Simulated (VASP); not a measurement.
Write the native input for VASP 6.6.1 that does the following.

- Task: single point
- Functional: PBE
- Dispersion: D3(BJ)
- Potentials or basis: VASP PAW PBE potentials, release 64 (Cl, Y_sv)
- Cutoff: 520 eV
- k mesh: 9 × 9 × 1
- Occupations: gaussian, width 0.1 eV
- Spin: no spin polarisation
- Dipole correction: yes
- Further INCAR settings: ALGO = Normal; EDIFF = 1e-06; NBANDS = 46

The structure of YCl lies in POSCAR:

```
YCl
1.0
    3.6876373172      0.0000000000      0.0000000000
   -1.8438186586      3.1935875966      0.0000000000
    0.0000000000      0.0000000000     30.2242210662
Cl Y
4 4
Direct
    0.0000000000      0.0000000000      0.1488872117
    0.0000000000      0.0000000000      0.3593843001
    0.0000000000      0.1666666667      0.4771706275
    0.0000000000      0.1666666667      0.6876677159
    0.3333333333      0.6666666667      0.2073531718
    0.6666666667      0.3333333333      0.3009183400
    0.3333333333      0.8333333333      0.5356365877
    0.6666666667      0.5000000000      0.6292017558
```

The cell isn't the ideal one: upper layer slid by (0/6, 1/6) of the cell.

These files were run (other wordings do the same):

INCAR

```
SYSTEM = YCl
PREC = Accurate
ENCUT = 520
EDIFF = 1E-6
ISMEAR = 0
SIGMA = 0.1
LREAL = .FALSE.
LASPH = .TRUE.
NELM = 80
ALGO = Normal
ISIF = 2
LWAVE = .FALSE.
LCHARG = .FALSE.
LDIPOL = .TRUE.
IDIPOL = 3
DIPOL = 0.5 0.5 0.418
GGA = PE
IVDW = 12
NBANDS = 46
```

KPOINTS

```
regular mesh
0
G
  9 9 1
  0 0 0
```

Potentials or basis: VASP PAW PBE potentials, release 64 (Cl, Y_sv).

Command:

```console
$ cat potpaw_PBE.64/Cl/POTCAR potpaw_PBE.64/Y_sv/POTCAR > POTCAR
$ mpirun -np 1 vasp_std > vasp.out
```

Results of the run:

```
Largest force              : 0.022 eV/Å
Band gap on the k mesh     : none (metal or under the smearing width)
Dispersion energy per atom : -0.232 eV
```

Run time: 12 min on 1 thread of Intel(R) Xeon(R) 6975P-C (Granite Rapids), on a shared host, peak memory 0.78 GiB.
